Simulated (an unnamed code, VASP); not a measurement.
**Cross-check of BaS between VASP and the unnamed code**

Aim: how closely do two programs agree when they are given the same cell, functional and k mesh? The cell is taken from a series of VASP runs on this material, whose earlier steps may have relaxed, scaled or displaced it; both programs get it as it stands.

Method: plane waves, with VASP 6.6.1 beside it; band structure at HSE06, spin-orbit coupling, in the unnamed code.

## 1. Starting point

Symmetry: Fm-3m, No. 225, cubic system. Conventional cell: a = 6.388 Å, b = 6.388 Å, c = 6.388 Å, α = 90.00°, β = 90.00°, γ = 90.00°. Ba has 6 S at 3.19 Å nearest. Nearest to S lie 6 Ba at 3.19 Å. Farther neighbours and most contacts between anions are not listed.

Structure file:

```cif
data_structure
_symmetry_space_group_name_H-M 'P 1'
_symmetry_Int_Tables_number 1
_cell_length_a 4.5166
_cell_length_b 4.5166
_cell_length_c 4.5166
_cell_angle_alpha 60.000
_cell_angle_beta 60.000
_cell_angle_gamma 60.000
_cell_volume 65.15
loop_
_atom_site_label
_atom_site_type_symbol
_atom_site_fract_x
_atom_site_fract_y
_atom_site_fract_z
_atom_site_occupancy
Ba1 Ba 0.00000 0.00000 0.00000 1
S2 S 0.50000 0.50000 0.50000 1
```

## 2. VASP: band structure, HSE06, spin-orbit coupling

Levels along a path test the potential and the projectors away from the mesh points.

Lines of VASP's logs that name or quote its potential files are left out.

The run reads the wave functions of an earlier VASP run, which isn't shown here.

Input file INCAR:

```
SYSTEM = BaS
PREC = Accurate
ENCUT = 350
EDIFF = 1E-06
NELM = 100
ISMEAR = 0
SIGMA = 0.03
LREAL = .FALSE.
ALGO = Normal
LHFCALC = .TRUE.
AEXX = 0.25
GGA = PE
HFSCREEN = 0.2
LASPH = .TRUE.
LNONCOLLINEAR = .TRUE.
MAGMOM = 0 0 0 0 0 0
NBANDS = 28
GGA_COMPAT = .FALSE.
LSORBIT = .TRUE.
PRECFOCK = Fast
LORBIT = 11
LWAVE = .FALSE.
LCHARG = .FALSE.
KPAR = 4
```

Input file POSCAR:

```
BaS
1.0
    0.0000000000      3.1937500000      3.1937500000
    3.1937500000      0.0000000000      3.1937500000
    3.1937500000      3.1937500000      0.0000000000
Ba S
1 1
Direct
    0.0000000000      0.0000000000      0.0000000000
    0.5000000000      0.5000000000      0.5000000000
```

Input file KPOINTS:

```
Automatic mesh
0
Gamma
4 4 4
0 0 0
```

Input file KPOINTS_OPT:

```
Line mode
10
Line-mode
Reciprocal
  0.00000000   0.00000000   0.00000000 GAMMA
  0.50000000   0.00000000   0.50000000 X

  0.50000000   0.00000000   0.50000000 X
  0.50000000   0.25000000   0.75000000 W

  0.50000000   0.25000000   0.75000000 W
  0.37500000   0.37500000   0.75000000 K

  0.37500000   0.37500000   0.75000000 K
  0.00000000   0.00000000   0.00000000 GAMMA

  0.00000000   0.00000000   0.00000000 GAMMA
  0.50000000   0.50000000   0.50000000 L

  0.50000000   0.50000000   0.50000000 L
  0.62500000   0.25000000   0.62500000 U

  0.62500000   0.25000000   0.62500000 U
  0.50000000   0.25000000   0.75000000 W

  0.50000000   0.25000000   0.75000000 W
  0.50000000   0.50000000   0.50000000 L

  0.50000000   0.50000000   0.50000000 L
  0.37500000   0.37500000   0.75000000 K

  0.62500000   0.25000000   0.62500000 U
  0.50000000   0.00000000   0.50000000 X
```

The projector-augmented-wave data sets are Ba_sv and S (PBE family, release 64).

Command:

```console
$ mpirun -np 4 vasp_ncl
```

Numbers of over 12 decimals in the logs are rounded to 6 here.

Log:

```text
[banner, memory and clock lines left out]
running    4 mpi-ranks, on    1 nodes
 distrk:  each k-point on    1 cores,    4 groups
 distr:  one band on    1 cores,    1 groups

 POSCAR found type information on POSCAR BaS
 POSCAR found :  2 types and       2 ions
 LDA part: xc-table for (Slater+PW92), standard interpolation
 found WAVECAR, reading the header
 POSCAR, INCAR and KPOINTS ok, starting setup
 FFT: planning ... GRIDC
 FFT: planning ... GRID_SOFT
 FFT: planning ... GRID
 reading WAVECAR
 the WAVECAR file was read successfully
 initial charge from wavefunction
 entering main loop
       N       E                     dE             d eps       ncg     rms          rms(c)
DAV:   1    -0.117548077832E+02   -0.11755E+02   -0.45539E-01   456   0.579E+00    0.244E+00
DAV:   2    -0.117570573378E+02   -0.22496E-02   -0.34150E-02   536   0.113E+00    0.159E+00
DAV:   3    -0.117535620602E+02    0.34953E-02   -0.60319E-03   492   0.507E-01    0.103E+00
DAV:   4    -0.117534593183E+02    0.10274E-03   -0.16661E-03   508   0.235E-01    0.748E-01
DAV:   5    -0.117533570110E+02    0.10231E-03   -0.12018E-04   564   0.714E-02    0.434E-01
DAV:   6    -0.117533006022E+02    0.56409E-04   -0.36221E-05   488   0.425E-02    0.231E-01
DAV:   7    -0.117532883103E+02    0.12292E-04   -0.15482E-05   500   0.285E-02    0.115E-01
DAV:   8    -0.117532854543E+02    0.28560E-05   -0.40808E-06   512   0.170E-02    0.574E-02
DAV:   9    -0.117532852385E+02    0.21580E-06   -0.17443E-06   476   0.113E-02
   1 F= -.11753285E+02 E0= -.11753285E+02  d E =-.883268E-21  mag=     0.0000    -0.0000     0.0000
 Start KPOINTS_OPT (optional k-point list driver)
k-point batch [1-8\100]
       N       E                     dE             ncg
DAV:   1    -0.343838060384E+03   -0.14565E+04      448
DAV:   2    -0.103668165709E+04   -0.69284E+03      572
DAV:   3    -0.111388037015E+04   -0.77199E+02      600
DAV:   4    -0.111629098188E+04   -0.24106E+01      604
DAV:   5    -0.111633453659E+04   -0.43555E-01      568
DAV:   6    -0.111633518147E+04   -0.64488E-03      656
DAV:   7    -0.111633519696E+04   -0.15492E-04      492
DAV:   8    -0.111633519736E+04   -0.39453E-06      344
[...]
k-point batch [97-100\100]
       N       E                     dE             ncg
DAV:   1     0.137113968453E+04   -0.18885E+04      224
DAV:   2     0.103385534242E+04   -0.33728E+03      300
DAV:   3     0.100041178292E+04   -0.33444E+02      288
DAV:   4     0.999540302365E+03   -0.87148E+00      356
DAV:   5     0.999522507452E+03   -0.17795E-01      320
DAV:   6     0.999522077586E+03   -0.42987E-03      336
DAV:   7     0.999522066301E+03   -0.11285E-04      280
DAV:   8     0.999522066038E+03   -0.26330E-06      232
```

OUTCAR, selected parts (step 2):

```text
ion  position               nearest neighbor table
   1  0.000  0.000  0.000-   2 3.19   2 3.19   2 3.19   2 3.19   2 3.19   2 3.19
   2  0.500  0.500  0.500-   1 3.19   1 3.19   1 3.19   1 3.19   1 3.19   1 3.19

  LATTYP: Found a face centered cubic cell.
 ALAT       =     6.3875000000

 Subroutine GETGRP returns: Found 48 space group operations
 (whereof 48 operations were pure point group operations)

The static configuration has the point symmetry O_h .

 Found      8 irreducible k-points:

   k-points           NKPTS =      8   k-points in BZ     NKDIM =     64   number of bands    NBANDS=     28

   dimension x,y,z NGX =    28 NGY =   28 NGZ =   28
   dimension x,y,z NGXF=    56 NGYF=   56 NGZF=   56

   ENCUT  =  350.0 eV  25.72 Ry    5.07 a.u.   6.89  6.89  6.89*2*pi/ulx,y,z

   NELECT =      16.0000    total number of electrons

 k-points in reciprocal lattice and weights: Automatic mesh
   0.00000000  0.00000000  0.00000000       0.016
   0.25000000  0.00000000  0.00000000       0.125
   0.50000000  0.00000000  0.00000000       0.062
   0.25000000  0.25000000  0.00000000       0.094
   0.50000000  0.25000000  0.00000000       0.375
  -0.25000000  0.25000000  0.00000000       0.188
   0.50000000  0.50000000  0.00000000       0.047
  -0.25000000  0.50000000  0.25000000       0.094

  exchange ACFDT corr.  =         0.00000000  see jH, gK, PRB 81, 115126

 average (electrostatic) potential at core
       1 -33.2385       2 -84.0063

 E-fermi :   1.0319

 k-point     1 :       0.0000    0.0000    0.0000
  band No.  band energies     occupation
    ...
     12       0.6765      1.00000
     13       0.8399      1.00000
     14       0.8399      1.00000
     15       0.8399      1.00000
     16       0.8399      1.00000
     17       5.3847      0.00000
     18       5.3847      0.00000
     19       5.6993      0.00000
     20       5.6993      0.00000
     21       5.6993      0.00000
    ...

 k-point     2 :       0.2500    0.0000    0.0000
  band No.  band energies     occupation
    ...
     12      -0.4239      1.00000
     13       0.0985      1.00000
     14       0.0985      1.00000
     15       0.1624      1.00000
     16       0.1624      1.00000
     17       5.9201      0.00000
     18       5.9201      0.00000
     19       6.6502      0.00000
     20       6.6502      0.00000
     21       6.6747      0.00000
    ...

 k-point     3 :       0.5000    0.0000    0.0000
  band No.  band energies     occupation
    ...
     12      -1.2908      1.00000
     13      -0.3931      1.00000
     14      -0.3931      1.00000
     15      -0.3517      1.00000
     16      -0.3517      1.00000
     17       7.4483      0.00000
     18       7.4483      0.00000
     19       7.5083      0.00000
     20       7.5083      0.00000
     21       8.3302      0.00000
    ...

  energy-cutoff  :      350.00
  volume of cell :       65.15
      direct lattice vectors                 reciprocal lattice vectors
     0.000000000  3.193750000  3.193750000    -0.156555773  0.156555773  0.156555773
     3.193750000  0.000000000  3.193750000     0.156555773 -0.156555773  0.156555773
     3.193750000  3.193750000  0.000000000     0.156555773  0.156555773 -0.156555773

 POSITION                                       TOTAL-FORCE (eV/Angst)
 -----------------------------------------------------------------------------------
      0.00000      0.00000      0.00000         0.000000     -0.000000      0.000000
      3.19375      3.19375      3.19375        -0.000000      0.000000      0.000000
 -----------------------------------------------------------------------------------
    total drift:                                0.000001     -0.000006      0.000003

  FREE ENERGIE OF THE ION-ELECTRON SYSTEM (eV)
  ---------------------------------------------------
  free  energy   TOTEN  =       -11.7532852385 eV

  energy  without entropy=      -11.7532852385  energy(sigma->0) =      -11.75328524

 Spin-Orbit-Coupling matrix elements
 Ion:    1  E_soc:     -0.3835576
 Ion:    2  E_soc:     -0.0022619

 total charge
# of ion       s       p       d       tot
------------------------------------------
    1        2.008   5.625   0.248   7.880
    2        1.313   2.450   0.000   3.763
--------------------------------------------------
tot          3.321   8.074   0.248  11.643

 magnetization (x)
# of ion       s       p       d       tot
------------------------------------------
    1       -0.000   0.000   0.000  -0.000
    2        0.000   0.000   0.000   0.000
--------------------------------------------------
tot          0.000   0.000   0.000   0.000

 magnetization (y)
# of ion       s       p       d       tot
------------------------------------------
    1        0.000   0.000  -0.000  -0.000
    2       -0.000   0.000   0.000  -0.000
--------------------------------------------------
tot         -0.000   0.000  -0.000  -0.000

 magnetization (z)
# of ion       s       p       d       tot
------------------------------------------
    1        0.000  -0.000   0.000   0.000
    2        0.000   0.000   0.000   0.000
--------------------------------------------------
tot          0.000  -0.000   0.000   0.000

[... 3 further parts left out ...]
```

The k-mesh is coarse for exact exchange; levels may shift by about 0.1 eV on a finer one. Harder data sets than Ba_sv exist (the GW ones), and pressures, volumes and forces can shift noticeably with them.

(Part 1 of 2 ends here.)

[Lines on the potential files, build, host, timing and source positions are cut from VASP's logs without a mark.]

[Logs are printed without paths, hosts, clocks, repeated set-up lines and the standing remarks that a program may print on its own settings, such as how far it seeks lower states.]

[Hosts, paths, dates, database ids (printed as entryN), source tags and the programs' standing remarks are cut or masked in the printed files.]
